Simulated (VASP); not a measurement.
# ZrRhCN (R3m) in VASP: single point with PBEsol

Aim: the single point of ZrRhCN with PBEsol.

Program: VASP 6.6.1. These are calculated values, not measurements. Logs are shortened: lines on timing, memory, paths and dates and some standing lists are left out, and cuts for length are marked.

## Step 1: The cell of the first run

It takes space group R3m (No. 160, trigonal). The conventional cell has a = 3.100 Å, b = 3.100 Å, c = 15.275 Å, α = 90.00°, β = 90.00°, γ = 120.00°. Within 2.9 Å of Zr (site symmetry 3m) lie 3 C at 2.20 Å and 3 N at 2.24 Å. Rh (site symmetry 3m) has 3 C at 2.14 Å and 3 N at 2.20 Å within 2.8 Å. Within 2.8 Å of C (site symmetry 3m) lie 3 Rh at 2.14 Å and 3 Zr at 2.20 Å. N (site symmetry 3m) has 3 Rh at 2.20 Å and 3 Zr at 2.24 Å within 2.9 Å.

## Step 2: Single point, PBEsol (Nb replaced by Rh, lengths x 0.973, strained)

File INCAR:

```
ALGO     = Normal         # electronic algorithm
EDIFF    = 1E-6           # SCF threshold, eV
ENCUT    = 520            # plane-wave cutoff, eV
GGA      = PS             # functional
ISIF     = 2              # what is computed and relaxed
ISMEAR   = 0              # smearing method
LASPH    = True           # aspherical terms in the spheres
LCHARG   = False          # write CHGCAR
LREAL    = False          # projectors in reciprocal space
LWAVE    = False          # write WAVECAR
NBANDS   = 26             # bands
NELM     = 100            # most SCF steps
PREC     = Accurate       # precision mode
SIGMA    = 0.1            # smearing width, eV
```

File KPOINTS:

```
k-points
0
Gamma
  15 15 15
```

File POSCAR:

```
ZrRhCN
1.0
    1.5498712970      0.8948186106      5.0916948033
   -1.5498712970      0.8948186106      5.0916948033
    0.0000000000     -1.7896372211      5.0916948033
Zr Rh C N
1 1 1 1
Direct
    0.2523510000      0.2523510000      0.2523510000
    0.7467780000      0.7467780000      0.7467780000
    0.0032760000      0.0032760000      0.0032760000
    0.4975950000      0.4975950000      0.4975950000
```

Potentials or basis: VASP PAW PBE potentials, release 64 (Zr_sv, Rh_pv, C, N).

Run with:

```sh
$ cat potpaw_PBE.64/Zr_sv/POTCAR potpaw_PBE.64/Rh_pv/POTCAR potpaw_PBE.64/C/POTCAR potpaw_PBE.64/N/POTCAR > POTCAR
$ mpirun -np 1 vasp_std > vasp.out
```

OUTCAR:

```text
EDIFF = 1E-6
   ENCUT = 520
   GGA = PS
   ISIF = 2
   ISMEAR = 0
   LASPH = True
   LREAL = False
   NELM = 100
   PREC = Accurate

 ion  position               nearest neighbor table
   1  0.252  0.252  0.252-   3 2.20   3 2.20   3 2.20   4 2.24   4 2.24   4 2.24   2 3.04   2 3.04
                             2 3.04   2 3.18   2 3.18   2 3.18
   2  0.747  0.747  0.747-   3 2.14   3 2.14   3 2.14   4 2.20   4 2.20   4 2.20   1 3.04   1 3.04
                             1 3.04   1 3.18   1 3.18   1 3.18
   3  0.003  0.003  0.003-   2 2.14   2 2.14   2 2.14   1 2.20   1 2.20   1 2.20
   4  0.498  0.498  0.498-   2 2.20   2 2.20   2 2.20   1 2.24   1 2.24   1 2.24

  LATTYP: Found a trigonal (rhomboedric) cell.
 ALAT       =     5.3970508014
 COS(alpha) =     0.8350667357

  Lattice vectors:

 A1 = (   1.5498712970,   0.8948186106,   5.0916948033)
 A2 = (  -1.5498712970,   0.8948186106,   5.0916948033)
 A3 = (   0.0000000000,  -1.7896372211,   5.0916948033)

Analysis of symmetry for initial positions (statically):
=====================================================================
 Subroutine PRICEL returns:
 Original cell was already a primitive cell.

 Routine SETGRP: Setting up the symmetry group for a
 trigonal (rhombohedral) supercell.

 Subroutine GETGRP returns: Found  6 space group operations
 (whereof  6 operations were pure point group operations)
 out of a pool of 12 trial point group operations.

The static configuration has the point symmetry C_3v.

Analysis of symmetry for dynamics (positions and initial velocities):
=====================================================================
 Subroutine PRICEL returns:
 Original cell was already a primitive cell.

 Routine SETGRP: Setting up the symmetry group for a
 trigonal (rhombohedral) supercell.

 Subroutine GETGRP returns: Found  6 space group operations
 (whereof  6 operations were pure point group operations)
 out of a pool of 12 trial point group operations.

The dynamic configuration has the point symmetry C_3v.

 Subroutine INISYM returns: Found  6 space group operations
 (whereof  6 operations are pure point group operations),
 and found     1 'primitive' translations

----------------------------------------------------------------------------------------

                                     Primitive cell

  volume of cell :      42.3686

  direct lattice vectors                    reciprocal lattice vectors
     1.549871297  0.894818611  5.091694803     0.322607433  0.186257488  0.065466087
    -1.549871297  0.894818611  5.091694803    -0.322607433  0.186257488  0.065466087
     0.000000000 -1.789637221  5.091694803     0.000000000 -0.372514976  0.065466087

  length of vectors
     5.397050801  5.397050801  5.397050801     0.378223764  0.378223764  0.378223764

  position of ions in fractional coordinates (direct lattice)
     0.252351000  0.252351000  0.252351000
     0.746778000  0.746778000  0.746778000
     0.003276000  0.003276000  0.003276000
     0.497595000  0.497595000  0.497595000

  ion indices of the primitive-cell ions
   primitive index   ion index
                 1           1
                 2           2
                 3           3
                 4           4

----------------------------------------------------------------------------------------

 KPOINTS: k-points

Automatic generation of k-mesh.
 Grid dimensions read from file:
 generate k-points for:   15   15   15

 Generating k-lattice:

  Cartesian coordinates                     Fractional coordinates (reciprocal lattice)
     0.021507162  0.012417166  0.004364406     0.066666667  0.000000000  0.000000000
    -0.021507162  0.012417166  0.004364406     0.000000000  0.066666667  0.000000000
     0.000000000 -0.024834332  0.004364406     0.000000000  0.000000000  0.066666667

  Length of vectors
     0.025214918  0.025214918  0.025214918

  Shift w.r.t. Gamma in fractional coordinates (k-lattice)
     0.000000000  0.000000000  0.000000000

 Subroutine IBZKPT returns following result:
 ===========================================

 Found    344 irreducible k-points:

 Following reciprocal coordinates:
            Coordinates               Weight
  0.000000  0.000000  0.000000      1.000000
  0.066667  0.000000 -0.000000      6.000000
  0.133333 -0.000000 -0.000000      6.000000
  0.200000  0.000000  0.000000      6.000000
  0.266667 -0.000000 -0.000000      6.000000
  0.333333 -0.000000  0.000000      6.000000
[... 16 lines left out ...]
  0.133333  0.133333 -0.000000      6.000000
  0.200000  0.133333  0.000000     12.000000
 [... further k-points ...]
   k-points           NKPTS =    344   k-points in BZ     NKDIM =    344   number of bands    NBANDS=     26
   number of dos      NEDOS =    301   number of ions     NIONS =      4
   total plane-waves  NPLWV =  64000
   dimension x,y,z NGX =    40 NGY =   40 NGZ =   40
   dimension x,y,z NGXF=    80 NGYF=   80 NGZF=   80
   ions per type =               1   1   1   1
   NGX,Y,Z   is equivalent  to a cutoff of  12.32, 12.32, 12.32 a.u.
   NGXF,Y,Z  is equivalent  to a cutoff of  24.64, 24.64, 24.64 a.u.
 SYSTEM =  unknown system
   PREC   = accura    normal or accurate (medium, high low for compatibility)
   ISTART =      0    job   : 0-new  1-cont  2-samecut
   ICHARG =      2    charge: 1-file 2-atom 10-const
   ISPIN  =      1    spin polarized calculation?
   LNONCOLLINEAR =      F non collinear calculations
   LSORBIT =      F    spin-orbit coupling
   LASPH  =      T    aspherical Exc in radial PAW
   ENCUT  =  520.0 eV  38.22 Ry    6.18 a.u.  10.03 10.03 10.03*2*pi/ulx,y,z
   NELM   =    100;   NELMIN=  2; NELMDL= -5     # of ELM steps
   EDIFF  = 0.1E-05   stopping-criterion for ELM
   LREAL  =      F    real-space projection
   EDIFFG = 0.1E-04   stopping-criterion for IOM
   NSW    =      0    number of steps for IOM
   IBRION =     -1    ionic relax: 0-MD 1-quasi-New 2-CG
   NFREE  =      0    steps in history (QN), initial steepest desc. (CG)
   ISIF   =      2    stress and relaxation
   ISYM   =      2    0-nonsym 1-usesym 2-fastsym
   POTIM  = 0.5000    time-step for ionic-motion
   TEBEG  =    0.0;   TEEND  =   0.0 temperature during run
   PSTRESS=    0.0 pullay stress
   NELECT =      36.0000    total number of electrons
   NUPDOWN=      -1.0000    fix difference up-down
   EMIN   =  10.00;   EMAX   =-10.00  energy-range for DOS
   EFERMI =   0.00;   METHOD = LEGACY
   ISMEAR =     0;   SIGMA  =   0.10  broadening in eV -4-tet -1-fermi 0-gaus
   EFERMI_NEDOS =   21; number of points for ismear=-14 and -15
   IALGO  =     38    algorithm
   IMIX   =      4    mixing-type and parameters
     AMIX     =   0.40;   BMIX     =  1.00
     AMIX_MAG =   1.60;   BMIX_MAG =  1.00
  volume/ion in A,a.u.               =      10.59        71.48
  Fermi-wavevector in a.u.,A,eV,Ry     =   1.550580  2.930172 32.712475  2.404299
  Thomas-Fermi vector in A             =   2.655223
   LORBIT       =      0    0 simple, 1 ext, 2 COOP (PROOUT), +10 PAW based schemes
   GGA     = PS    functional components
   LHFCALC =     F    Hartree Fock is set to
   AEXX    =    0.0000 exact exchange contribution
   IVDW    =     0    specifies the selected vdW correction
   LEPSILON=     F    determine dielectric tensor
   LRPA    =     F    only Hartree local field effects (RPA)
 non-spin polarized calculation
 Gauss-broadening in eV      SIGMA  =   0.10
  energy-cutoff  :      520.00
  volume of cell :       42.37
 maximum number of plane-waves:      1156
   NGX = 21   NGY = 21   NGZ = 21

 number of electron      36.0000000 magnetization

 Free energy of the ion-electron system (eV)
  ---------------------------------------------------
  ext. energy  EPLUGINS =         0.00000000
  ---------------------------------------------------
  free energy    TOTEN  =       -36.94246181 eV

  energy without entropy =      -36.94069877  energy(sigma->0) =      -36.94158029

 E-fermi :  11.7059     XC(G=0): -13.4388

 val. band max:       11.7019933844   @ k =   0.4667   0.2667   0.2667
 cond. band min:      11.7189289545   @ k =   0.4000   0.2000   0.2000
 fundamental gap:      0.0169355702
 Fermi energy:        11.7059210674

 k-point     1 :       0.0000    0.0000    0.0000
  band No.  band energies     occupation
      1     -37.2329      2.00000
      2     -35.4146      2.00000
      3     -35.0907      2.00000
      4     -35.0907      2.00000
      5     -15.6581      2.00000
      6     -14.8434      2.00000
[... 18 lines left out ...]
     25      18.9085      0.00000
     26      19.6742      0.00000

 k-point     2 :       0.0667    0.0000   -0.0000
  band No.  band energies     occupation
      1     -37.2261      2.00000
      2     -35.4136      2.00000
      3     -35.0968      2.00000
      4     -35.0922      2.00000
      5     -15.6459      2.00000
      6     -14.9041      2.00000
[... 18 lines left out ...]
     25      19.0146      0.00000
     26      19.6579      0.00000

 k-point     3 :       0.1333   -0.0000   -0.0000
  band No.  band energies     occupation
      1     -37.2067      2.00000
      2     -35.4108      2.00000
      3     -35.1142      2.00000
      4     -35.0965      2.00000
      5     -15.6112      2.00000
      6     -15.0718      2.00000
[... 18 lines left out ...]
     25      19.0102      0.00000
     26      19.4674      0.00000

 k-point     4 :       0.2000    0.0000    0.0000
  band No.  band energies     occupation
      1     -37.1780      2.00000
      2     -35.4066      2.00000
      3     -35.1396      2.00000
      4     -35.1027      2.00000
      5     -15.5599      2.00000
      6     -15.3096      2.00000
[... 18 lines left out ...]
     25      19.2772      0.00000
     26      19.6616      0.00000
[... 496 lines left out ...]
      1     -37.2129      2.00000
      2     -35.4118      2.00000
      3     -35.1084      2.00000
      4     -35.0953      2.00000
      5     -15.6220      2.00000
      6     -15.0162      2.00000
[... 18 lines left out ...]
     25      19.0674      0.00000
     26      19.3716      0.00000

 k-point    23 :       0.1333    0.1333   -0.0000
  band No.  band energies     occupation
      1     -37.2069      2.00000
      2     -35.4105      2.00000
      3     -35.1142      2.00000
      4     -35.0965      2.00000
      5     -15.6126      2.00000
      6     -15.0716      2.00000
[... 18 lines left out ...]
     25      18.8516      0.00000
     26      19.2761      0.00000

 k-point    24 :       0.2000    0.1333    0.0000
  band No.  band energies     occupation
      1     -37.1892      2.00000
      2     -35.4078      2.00000
      3     -35.1293      2.00000
      4     -35.1011      2.00000
      5     -15.5810      2.00000
      6     -15.2129      2.00000
[... 18 lines left out ...]
     25      18.5934      0.00000
     26      19.6119      0.00000

 [... further k-points ...]

------------------------ aborting loop because EDIFF is reached ----------------------------------------

  FORCE on cell =-STRESS in cart. coord.  units (eV):
  Direction    XX          YY          ZZ          XY          YZ          ZX
  --------------------------------------------------------------------------------------
  -------------------------------------------------------------------------------------
  Total        6.1763233      6.1763233     -4.6031898      0.0000000     -0.0000000      0.0000000
  in kB      233.5588582    233.5588582   -174.0705134      0.0000000     -0.0000000      0.0000000
  external PRESSURE =      97.6824010 kB  Pullay stress =       0.0000000 kB

 VOLUME and BASIS-vectors are now :
 -----------------------------------------------------------------------------
  energy-cutoff  :      520.00
  volume of cell :       42.37
      direct lattice vectors                 reciprocal lattice vectors
     1.549871297  0.894818611  5.091694803     0.322607433  0.186257488  0.065466087
    -1.549871297  0.894818611  5.091694803    -0.322607433  0.186257488  0.065466087
     0.000000000 -1.789637221  5.091694803     0.000000000 -0.372514976  0.065466087

 POSITION                                       TOTAL-FORCE (eV/Angst)
 -----------------------------------------------------------------------------------
      0.00000      0.00000      3.85468         0.000000     -0.000000     -1.152643
      0.00000      0.00000     11.40710         0.000000     -0.000000     -2.718752
      0.00000      0.00000      0.05004         0.000000      0.000000      2.791563
      0.00000      0.00000      7.60081         0.000000      0.000000      1.079832
 -----------------------------------------------------------------------------------
    total drift:                               -0.000000      0.000000      0.000220

  FREE ENERGIE OF THE ION-ELECTRON SYSTEM (eV)
  ---------------------------------------------------
  free  energy   TOTEN  =       -36.9424618055 eV

  energy  without entropy=      -36.9406987724  energy(sigma->0) =      -36.94158029
```

It took 13 min on 1 thread of Intel Xeon Platinum 8259CL at 2.50GHz (Skylake/Cascade Lake), shared host; peak memory 0.56 GiB.

What came out:

- Free energy: -36.9425 eV
- Pressure: 9.8 GPa
- Largest force: 2.792 eV/Å
- Band gap on the k mesh: zero (bands 18 and 19 overlap by 0.54 eV)

Forces on the atoms (eV/Å):
```
Zr   0.000  0.000 -1.153
Rh   0.000  0.000 -2.719
C    0.000  0.000  2.792
N    0.000  0.000  1.080
```

Stress tensor (GPa, compression positive):
```
 23.36   0.00   0.00
  0.00  23.36   0.00
  0.00   0.00 -17.41
```

Caveat: the cell differs from its parent crystal (Nb replaced by Rh, lengths x 0.973, strained); the cell stands under pressure; the PAW data sets were made with another functional, which shifts forces and pressure a little.
